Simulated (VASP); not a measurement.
TaSeS, 3 atoms in the cell. It takes space group P3m1 (No. 156, trigonal). Conventional cell: a = 3.433 Å, b = 3.433 Å, c = 6.400 Å, α = 90.00°, β = 90.00°, γ = 120.00°. Ta (site symmetry 3m) has 3 S at 2.49 Å and 3 Se at 2.62 Å as nearest neighbours. Se (site symmetry 3m) has 3 Ta at 2.62 Å as nearest neighbours. S (site symmetry 3m) has 3 Ta at 2.49 Å as nearest neighbours. The cell comes from a database or a generator and needn't be the stable form of this composition.

* Program: VASP 6.6.1
* Task: relaxation of cell and atoms
* Functional: r2SCAN
* Dispersion: D4
* Potentials or basis: VASP PAW PBE potentials, release 64 (Ta_pv, Se, S)
* Cutoff: 600 eV
* k mesh: 9 × 9 × 4
* Occupations: gaussian, width 0.05 eV
* Spin: no spin polarisation
* Further INCAR settings: ALGO = Normal; EDIFF = 1e-06; IBRION = 2; EDIFFG = -0.01; NSW = 60; ISIF = 3

Potentials or basis: VASP PAW PBE potentials, release 64 (Ta_pv, Se, S).

Launch:

```console
$ cat potpaw_PBE.64/Ta_pv/POTCAR potpaw_PBE.64/Se/POTCAR potpaw_PBE.64/S/POTCAR > POTCAR
$ mpirun -np 1 vasp_std > vasp.out
```

Hardware: 1 thread of Intel(R) Xeon(R) Platinum 8488C (Sapphire Rapids), on a shared host.

Problem. How long does it take, and how much memory?

Solution. Wall time 20 min on 1 thread of Intel(R) Xeon(R) Platinum 8488C (Sapphire Rapids) (shared host), peak memory 0.28 GiB. Counts: scf iterations 142, k points 43, ion steps 19.
